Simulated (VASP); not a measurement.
# AlSi11N16 (a cell with a defect) in VASP: notebook, part 2 of 2

VASP 6.6.1.

## 3. Single point, LDA

Contents of INCAR:

```
ALGO = Normal ; EDIFF = 1E-6
ENCUT = 520 ; GGA_COMPAT = False
ISIF = 2 ; ISMEAR = -1
LASPH = True ; LCHARG = False
LREAL = False ; LWAVE = False
NBANDS = 84 ; NELECT = 128.0
NELM = 120 ; PREC = Accurate
SIGMA = 0.01
```

Contents of KPOINTS:

```
Automatic mesh
0
Gamma
  1 1 1
  0.25 0.25 0.25
```

Contents of POSCAR:

```
AlSi11N16
1.0
    7.6633883346      0.0000000000      0.0000000000
   -3.8316941673      6.6366889768      0.0000000000
    0.0000000000      0.0000000000      5.8522779955
Si N Al
11 16 1
Direct
    0.2316727130      0.8253497715      0.3748697435
    0.3993146090      0.2315589764      0.1253414263
    0.8232895035      0.5906148074      0.1251694263
    0.1739549650      0.4060233646      0.3700779320
    0.5927740927      0.7671004743      0.3729490129
    0.7637098318      0.1741037049      0.1244022354
    0.2319109512      0.8254838012      0.8729512013
    0.8275655577      0.5923645969      0.6254355552
    0.1740300520      0.4060910064      0.8762386096
    0.5927178975      0.7668965043      0.8729943094
    0.7711785291      0.1771298986      0.6247090254
    0.3334840188      0.6666904883      0.3686391683
    0.6610055487      0.3310098361      0.1275733138
    0.9687499323      0.6699483614      0.3727315428
    0.3007429098      0.9693586217      0.1243103773
    0.6717434770      0.7015986946      0.1231682736
    0.3240283895      0.3017520088      0.3639292192
    0.0240277016      0.3363566263      0.1228932590
    0.7019200205      0.0292813512      0.3742925345
    0.3335562718      0.6666555825      0.8735352954
    0.6788695832      0.3375471087      0.6286282868
    0.9691079036      0.6706930423      0.8779409346
    0.2945539379      0.9587844042      0.6241712415
    0.6707066537      0.6996070903      0.6230808015
    0.3242365323      0.3022229999      0.8866500964
    0.0337774031      0.3307592289      0.6230793463
    0.7017198977      0.0289835963      0.8738803297
    0.4051663003      0.2334257655      0.6254739345
```

Potentials or basis: VASP PAW LDA potentials, release 64 (Si, N, Al).

Command:

```bash
$ cat potpaw_LDA.64/Si/POTCAR potpaw_LDA.64/N/POTCAR potpaw_LDA.64/Al/POTCAR > POTCAR
$ mpirun -np 1 vasp_std > vasp.out
```

OUTCAR:

```text
EDIFF = 1E-6
   ENCUT = 520
   ISIF = 2
   ISMEAR = -1
   LASPH = True
   LREAL = False
   NELECT = 128.0
   NELM = 120
   PREC = Accurate

 ion  position               nearest neighbor table
   1  0.232  0.825  0.375-  23 1.71  12 1.74  15 1.75  14 1.75   7 2.91   7 2.94   5 3.02   4 3.02
                             8 3.07   2 3.08   3 3.09  28 3.09
   2  0.399  0.232  0.125-  17 1.70  25 1.70  13 1.75  15 1.76  28 2.93  28 2.93   4 3.02   3 3.03
                             9 3.03   6 3.04   1 3.08   7 3.09
   3  0.823  0.591  0.125-  13 1.74  22 1.74  14 1.74  16 1.75   8 2.92   8 2.93   6 2.99   2 3.03
                             5 3.07  10 3.08   1 3.09   7 3.10
   4  0.174  0.406  0.370-  17 1.70  12 1.74  26 1.75  18 1.76   9 2.89   9 2.96   5 3.01   1 3.02
                             2 3.02  11 3.07  28 3.08   6 3.09
   5  0.593  0.767  0.373-  12 1.74  19 1.75  16 1.75  24 1.75  10 2.93  10 2.93   4 3.01   1 3.02
                             3 3.07   6 3.08  11 3.10   8 3.10
   6  0.764  0.174  0.124-  13 1.74  18 1.75  19 1.75  27 1.76  11 2.92  11 2.93   3 2.99   2 3.04
                             5 3.08   4 3.09  10 3.09   9 3.09
   7  0.232  0.825  0.873-  23 1.70  20 1.74  22 1.75  15 1.75   1 2.91   1 2.94  10 3.01   9 3.02
                             8 3.06  28 3.08   2 3.09   3 3.10
   8  0.828  0.592  0.625-  21 1.70  14 1.75  22 1.75  24 1.76   3 2.92   3 2.93  11 2.99  28 3.02
                             7 3.06   1 3.07  10 3.09   5 3.10
   9  0.174  0.406  0.876-  25 1.70  20 1.74  26 1.75  18 1.75   4 2.89   4 2.96  10 3.01   7 3.02
[... 9 lines left out ...]
  16  0.672  0.702  0.123-   5 1.75   3 1.75  10 1.75
  17  0.324  0.302  0.364-   4 1.70   2 1.70  28 1.82
[... 8 lines left out ...]
  26  0.034  0.331  0.623-   4 1.75   9 1.75  11 1.75
  27  0.702  0.029  0.874-  10 1.75   6 1.76  11 1.76
  28  0.405  0.233  0.625-  25 1.82  17 1.82  21 1.83  23 1.83   2 2.93   2 2.93   8 3.02  11 3.04
                             9 3.06   4 3.08   7 3.08   1 3.09

  LATTYP: Found a hexagonal cell.
 ALAT       =     7.6633883346
 C/A-ratio  =     0.7636671587

  Lattice vectors:

 A1 = (   7.6633883346,   0.0000000000,   0.0000000000)
 A2 = (  -3.8316941673,   6.6366889768,   0.0000000000)
 A3 = (   0.0000000000,   0.0000000000,   5.8522779955)

Analysis of symmetry for initial positions (statically):
=====================================================================
 Subroutine PRICEL returns:
 Original cell was already a primitive cell.

 Routine SETGRP: Setting up the symmetry group for a
 hexagonal supercell.

 Subroutine GETGRP returns: Found  1 space group operations
 (whereof  1 operations were pure point group operations)
 out of a pool of 24 trial point group operations.

The static configuration has the point symmetry C_1 .

Analysis of symmetry for dynamics (positions and initial velocities):
=====================================================================
 Subroutine PRICEL returns:
 Original cell was already a primitive cell.

 Routine SETGRP: Setting up the symmetry group for a
 hexagonal supercell.

 Subroutine GETGRP returns: Found  1 space group operations
 (whereof  1 operations were pure point group operations)
 out of a pool of 24 trial point group operations.

The dynamic configuration has the point symmetry C_1 .

 Subroutine INISYM returns: Found  1 space group operations
 (whereof  1 operations are pure point group operations),
 and found     1 'primitive' translations

----------------------------------------------------------------------------------------

                                     Primitive cell

[... 107 lines left out ...]
   total plane-waves  NPLWV = 172800
   dimension x,y,z NGX =    60 NGY =   60 NGZ =   48
   dimension x,y,z NGXF=   120 NGYF=  120 NGZF=   96
   ions per type =              11  16   1
   NGX,Y,Z   is equivalent  to a cutoff of  13.02, 13.02, 13.64 a.u.
   NGXF,Y,Z  is equivalent  to a cutoff of  26.03, 26.03, 27.27 a.u.
 SYSTEM =  unknown system
   PREC   = accura    normal or accurate (medium, high low for compatibility)
   ISTART =      0    job   : 0-new  1-cont  2-samecut
   ICHARG =      2    charge: 1-file 2-atom 10-const
   ISPIN  =      1    spin polarized calculation?
   LNONCOLLINEAR =      F non collinear calculations
   LSORBIT =      F    spin-orbit coupling
   LASPH  =      T    aspherical Exc in radial PAW
   ENCUT  =  520.0 eV  38.22 Ry    6.18 a.u.  14.25 14.25 10.88*2*pi/ulx,y,z
   NELM   =    120;   NELMIN=  2; NELMDL= -5     # of ELM steps
   EDIFF  = 0.1E-05   stopping-criterion for ELM
   LREAL  =      F    real-space projection
   EDIFFG = 0.1E-04   stopping-criterion for IOM
   NSW    =      0    number of steps for IOM
   IBRION =     -1    ionic relax: 0-MD 1-quasi-New 2-CG
   NFREE  =      0    steps in history (QN), initial steepest desc. (CG)
   ISIF   =      2    stress and relaxation
   ISYM   =      2    0-nonsym 1-usesym 2-fastsym
   POTIM  = 0.5000    time-step for ionic-motion
   TEBEG  =    0.0;   TEEND  =   0.0 temperature during run
   PSTRESS=    0.0 pullay stress
   NELECT =     128.0000    total number of electrons
   NUPDOWN=      -1.0000    fix difference up-down
   EMIN   =  10.00;   EMAX   =-10.00  energy-range for DOS
   EFERMI =   0.00;   METHOD = LEGACY
   ISMEAR =    -1;   SIGMA  =   0.01  broadening in eV -4-tet -1-fermi 0-gaus
   EFERMI_NEDOS =   21; number of points for ismear=-14 and -15
   IALGO  =     38    algorithm
   IMIX   =      4    mixing-type and parameters
     AMIX     =   0.40;   BMIX     =  1.00
     AMIX_MAG =   1.60;   BMIX_MAG =  1.00
  volume/ion in A,a.u.               =      10.63        71.74
  Fermi-wavevector in a.u.,A,eV,Ry     =   1.235698  2.335131 20.775416  1.526950
  Thomas-Fermi vector in A             =   2.370337
   LORBIT       =      0    0 simple, 1 ext, 2 COOP (PROOUT), +10 PAW based schemes
   GGA     = CA    functional components
   LHFCALC =     F    Hartree Fock is set to
   AEXX    =    0.0000 exact exchange contribution
   IVDW    =     0    specifies the selected vdW correction
   LEPSILON=     F    determine dielectric tensor
   LRPA    =     F    only Hartree local field effects (RPA)
 non-spin polarized calculation
  energy-cutoff  :      520.00
  volume of cell :      297.64
 maximum number of plane-waves:      8005
 NGX is ok and might be reduce to    60
   NGX = 29   NGY = 29   NGZ = 21

 number of electron     128.0000003 magnetization

 Free energy of the ion-electron system (eV)
  ---------------------------------------------------
  ext. energy  EPLUGINS =         0.00000000
  ---------------------------------------------------
  free energy    TOTEN  =      -243.74187581 eV

  energy without entropy =     -243.74187581  energy(sigma->0) =     -243.74187581

 E-fermi :   6.2011     XC(G=0): -11.1000

 val. band max:        5.9339963828   @ k =   0.5000   0.2500   0.2500
 cond. band min:      11.0130904318   @ k =  -0.2500   0.5000   0.2500
 fundamental gap:      5.0790940490
 Fermi energy:         6.2010989832

 k-point     1 :       0.2500    0.2500    0.2500
  band No.  band energies     occupation
      1     -11.0456      2.00000
      2     -10.6419      2.00000
      3     -10.3193      2.00000
      4      -9.7664      2.00000
      5      -9.4826      2.00000
      6      -9.3570      2.00000
[... 463 lines left out ...]
     75      12.4616      0.00000
     76      12.6957      0.00000
 [bands above 76 left out]

------------------------ aborting loop because EDIFF is reached ----------------------------------------

  FORCE on cell =-STRESS in cart. coord.  units (eV):
  Direction    XX          YY          ZZ          XY          YZ          ZX
  --------------------------------------------------------------------------------------
  -------------------------------------------------------------------------------------
  Total        3.7115052      2.5844728     -0.1155164     -1.0232565     -0.1804396     -0.1665264
  in kB       19.9785245     13.9118633     -0.6218090     -5.5080496     -0.9712815     -0.8963887
  external PRESSURE =      11.0895263 kB  Pullay stress =       0.0000000 kB

 VOLUME and BASIS-vectors are now :
 -----------------------------------------------------------------------------
  energy-cutoff  :      520.00
  volume of cell :      297.64
      direct lattice vectors                 reciprocal lattice vectors
     7.663388335  0.000000000  0.000000000     0.130490581  0.075338772  0.000000000
    -3.831694167  6.636688977  0.000000000     0.000000000  0.150677545  0.000000000
     0.000000000  0.000000000  5.852277995     0.000000000  0.000000000  0.170873633

 POSITION                                       TOTAL-FORCE (eV/Angst)
 -----------------------------------------------------------------------------------
     -1.38709      5.47759      2.19384        -0.071365     -0.109402      0.030853
      2.17284      1.53678      0.73353        -0.020752      0.109282     -0.020128
      4.04613      3.91973      0.73253        -0.002916     -0.050148     -0.000746
     -0.22267      2.69465      2.16580         0.017642      0.036705      0.010593
      1.60336      5.09101      2.18260         0.011989     -0.092666      0.020466
      5.18549      1.15547      0.72804         0.073416      0.151556     -0.036387
[... 20 lines left out ...]
      5.26650      0.19236      5.11419        -0.056074      0.105801      0.036912
      2.21053      1.54917      3.66045        -0.000342      0.059505     -0.020049
 -----------------------------------------------------------------------------------
    total drift:                                0.000177      0.000616      0.000194

  FREE ENERGIE OF THE ION-ELECTRON SYSTEM (eV)
  ---------------------------------------------------
  free  energy   TOTEN  =      -243.7418758085 eV

  energy  without entropy=     -243.7418758085  energy(sigma->0) =     -243.74187581
```

Run time: 5 min. Hardware: 1 thread of Intel Xeon 8481C, shared host; peak memory 0.38 GiB.

Results:

```yaml
Free_energy: -243.7419 eV
Largest_force: 0.172 eV/Å
```

Forces on the atoms (eV/Å):
```
Si  -0.071 -0.109  0.031
Si  -0.021  0.109 -0.020
Si  -0.003 -0.050 -0.001
Si   0.018  0.037  0.011
Si   0.012 -0.093  0.020
Si   0.073  0.152 -0.036
Si  -0.074 -0.112  0.050
Si  -0.009 -0.063 -0.020
Si   0.010  0.042 -0.018
Si   0.015 -0.088  0.020
Si   0.063  0.119 -0.044
N   -0.026 -0.007  0.078
N    0.065  0.011 -0.079
N    0.096  0.070 -0.002
N    0.042 -0.119 -0.033
N   -0.066 -0.009  0.032
N    0.004  0.041 -0.129
N   -0.083 -0.087  0.066
N   -0.061  0.094  0.034
N   -0.036 -0.005  0.087
N    0.092  0.042 -0.104
N    0.082  0.042 -0.083
N    0.061 -0.146 -0.043
N   -0.062  0.010  0.037
N    0.039  0.011  0.082
N   -0.103 -0.057  0.048
N   -0.056  0.106  0.037
Al   0.000  0.060 -0.020
```

Caveat: the cell carries a net charge on a neutralising background, which shifts energy and pressure; the cell is charged against a uniform background, so pressure and absolute levels hang on convention.

## 4. Single point, PBE

Contents of INCAR:

```
SYSTEM = AlSi11N16
  PREC = Accurate
  ENCUT = 520
  EDIFF = 1E-6
  ISMEAR = -1
  SIGMA = 0.01
  LREAL = .FALSE.
  LASPH = .TRUE.
  NELM = 120
  ALGO = Normal
  ISIF = 2
  LWAVE = .FALSE.
  LCHARG = .FALSE.
  GGA = PE
  NELECT = 128.0
  NBANDS = 84
  GGA_COMPAT = .FALSE.
```

Contents of KPOINTS:

```
regular mesh
0
G
  1 1 1
  0 0 0
```

POSCAR is that of step 3.

Potentials or basis: VASP PAW PBE potentials, release 64 (Si, N, Al).

Command:

```bash
$ cat potpaw_PBE.64/Si/POTCAR potpaw_PBE.64/N/POTCAR potpaw_PBE.64/Al/POTCAR > POTCAR
$ mpirun -np 1 vasp_gam > vasp.out
```

OUTCAR:

```text
SYSTEM = AlSi11N16
   PREC = Accurate
   ENCUT = 520
   EDIFF = 1E-6
   ISMEAR = -1
   LREAL = .FALSE.
   LASPH = .TRUE.
   NELM = 120
   ISIF = 2
   GGA = PE
   NELECT = 128.0

 ion  position               nearest neighbor table
   1  0.232  0.825  0.375-  23 1.71  12 1.74  15 1.75  14 1.75   7 2.91   7 2.94   5 3.02   4 3.02
                             8 3.07   2 3.08   3 3.09  28 3.09
   2  0.399  0.232  0.125-  17 1.70  25 1.70  13 1.75  15 1.76  28 2.93  28 2.93   4 3.02   3 3.03
                             9 3.03   6 3.04   1 3.08   7 3.09
   3  0.823  0.591  0.125-  13 1.74  22 1.74  14 1.74  16 1.75   8 2.92   8 2.93   6 2.99   2 3.03
[... 342 lines left out ...]
  in kB       50.2518133     43.7504161    182.2901154     -6.5268914     -1.0456825     -0.9648948
  external PRESSURE =      92.0974483 kB  Pullay stress =       0.0000000 kB

 VOLUME and BASIS-vectors are now :
 -----------------------------------------------------------------------------
  energy-cutoff  :      520.00
  volume of cell :      297.64
      direct lattice vectors                 reciprocal lattice vectors
     7.663388335  0.000000000  0.000000000     0.130490581  0.075338772  0.000000000
    -3.831694167  6.636688977  0.000000000     0.000000000  0.150677545  0.000000000
     0.000000000  0.000000000  5.852277995     0.000000000  0.000000000  0.170873633

 POSITION                                       TOTAL-FORCE (eV/Angst)
 -----------------------------------------------------------------------------------
     -1.38709      5.47759      2.19384        -0.150167      0.259934      0.113775
      2.17284      1.53678      0.73353        -0.203126      0.122744     -0.022609
      4.04613      3.91973      0.73253         0.195662      0.231722     -0.000397
     -0.22267      2.69465      2.16580        -0.273186     -0.172301      0.002275
      1.60336      5.09101      2.18260         0.342500     -0.161772     -0.017719
      5.18549      1.15547      0.72804         0.211685     -0.192501     -0.038727
[... 20 lines left out ...]
      5.26650      0.19236      5.11419         0.031220      0.559608      0.040350
      2.21053      1.54917      3.66045        -0.326015      0.172205     -0.023284
 -----------------------------------------------------------------------------------
    total drift:                               -0.000026      0.000536     -0.000396

  FREE ENERGIE OF THE ION-ELECTRON SYSTEM (eV)
  ---------------------------------------------------
  free  energy   TOTEN  =      -215.3659154680 eV

  energy  without entropy=     -215.3659154680  energy(sigma->0) =     -215.36591547
```

OSZICAR:

```text
N       E                     dE             d eps       ncg     rms          rms(c)
DAV:   1     0.116113157144E+04    0.11611E+04   -0.71775E+04   168   0.150E+03
DAV:   2    -0.119905869949E+03   -0.12810E+04   -0.11826E+04   244   0.345E+02
DAV:   3    -0.248959131063E+03   -0.12905E+03   -0.12744E+03   200   0.118E+02
DAV:   4    -0.252462197499E+03   -0.35031E+01   -0.34906E+01   200   0.209E+01
DAV:   5    -0.252551311813E+03   -0.89114E-01   -0.89035E-01   200   0.334E+00    0.418E+01
DAV:   6    -0.215633536089E+03    0.36918E+02   -0.14153E+02   200   0.349E+01    0.182E+01
DAV:   7    -0.215462296798E+03    0.17124E+00   -0.72324E+00   200   0.866E+00    0.907E+00
DAV:   8    -0.215357759138E+03    0.10454E+00   -0.51568E-01   200   0.263E+00    0.313E+00
DAV:   9    -0.215356969163E+03    0.78998E-03   -0.10665E-01   200   0.139E+00    0.488E-01
DAV:  10    -0.215362896718E+03   -0.59276E-02   -0.29831E-02   192   0.587E-01    0.387E-01
DAV:  11    -0.215364349087E+03   -0.14524E-02   -0.32766E-03   200   0.242E-01    0.210E-01
DAV:  12    -0.215365769849E+03   -0.14208E-02   -0.18778E-03   176   0.153E-01    0.375E-02
DAV:  13    -0.215365895652E+03   -0.12580E-03   -0.19644E-04   200   0.498E-02    0.268E-02
DAV:  14    -0.215365905564E+03   -0.99120E-05   -0.32409E-05   192   0.223E-02    0.113E-02
DAV:  15    -0.215365913795E+03   -0.82314E-05   -0.14392E-05   184   0.128E-02    0.554E-03
DAV:  16    -0.215365915539E+03   -0.17434E-05   -0.12726E-06   144   0.440E-03    0.383E-03
DAV:  17    -0.215365915468E+03    0.70571E-07   -0.89745E-07   128   0.401E-03
   1 F= -.21536592E+03 E0= -.21536592E+03  d E =-.179768E-12
```

stdout:

```text
POSCAR found type information on POSCAR SiN Al
 POSCAR found :  3 types and      28 ions
 scaLAPACK will be used
 -----------------------------------------------------------------------------
|                                                                             |
|                                                                             |
|     You have a (more or less) 'large supercell' and for larger cells it     |
|     might be more efficient to use real-space projection operators.         |
|     Therefore, try LREAL= Auto in the INCAR file.                           |
|     Mind: For very accurate calculation, you might also keep the            |
|     reciprocal projection scheme (i.e. LREAL=.FALSE.).                      |
|                                                                             |
 -----------------------------------------------------------------------------

 LDA part: xc-table for (Slater+PW92), standard interpolation
 POSCAR, INCAR and KPOINTS ok, starting setup
 FFT: planning ... GRIDC
 FFT: planning ... GRID_SOFT
 FFT: planning ... GRID
 WAVECAR not read
 entering main loop
 the old and the new charge density differ
 old charge density:   127.00000 new  128.00000
    0.418E+01
```

Wall time 77 s (1 thread of Intel Xeon 8481C, shared host); peak memory 0.41 GiB.

What came out:

- Free energy: -215.3659 eV
- Largest force: 0.889 eV/Å

Forces in eV/Å, atoms in the order of the input:
```
Si  -0.150  0.260  0.114
Si  -0.203  0.123 -0.023
Si   0.196  0.232  0.000
Si  -0.273 -0.172  0.002
Si   0.343 -0.162 -0.018
Si   0.212 -0.193 -0.039
Si  -0.154  0.256 -0.027
Si   0.272  0.181 -0.022
Si  -0.281 -0.167 -0.005
Si   0.343 -0.153  0.063
Si   0.124 -0.187 -0.046
N   -0.027 -0.004  0.107
N   -0.155 -0.088 -0.087
N   -0.379 -0.095  0.095
N    0.050 -0.588 -0.041
N   -0.430  0.347  0.033
N    0.288 -0.220 -0.015
N    0.259  0.140  0.065
N    0.026  0.561  0.045
N   -0.035 -0.004  0.072
N    0.278  0.066 -0.113
N   -0.395 -0.111 -0.181
N   -0.017 -0.887 -0.050
N   -0.450  0.299  0.033
N    0.324 -0.242 -0.028
N    0.532  0.075  0.046
N    0.031  0.560  0.040
Al  -0.326  0.172 -0.023
```

Levels at points of the mesh, in eV from the Fermi level:
```csv
k point,band 60,band 61,band 62,band 63,band 64,band 65,band 66,band 67,band 68,band 69
"(0.00, 0.00, 0.00)",-1.37,-1.28,-0.66,-0.53,-0.29,3.93,4.23,4.26,4.28,4.50
```

Caveat: the k points lie up to 1.07 Å⁻¹ apart, too coarse for converged energies, forces and pressures; the cell carries a net charge on a neutralising background, which shifts energy and pressure; the cell is charged against a uniform background, so pressure and absolute levels hang on convention.
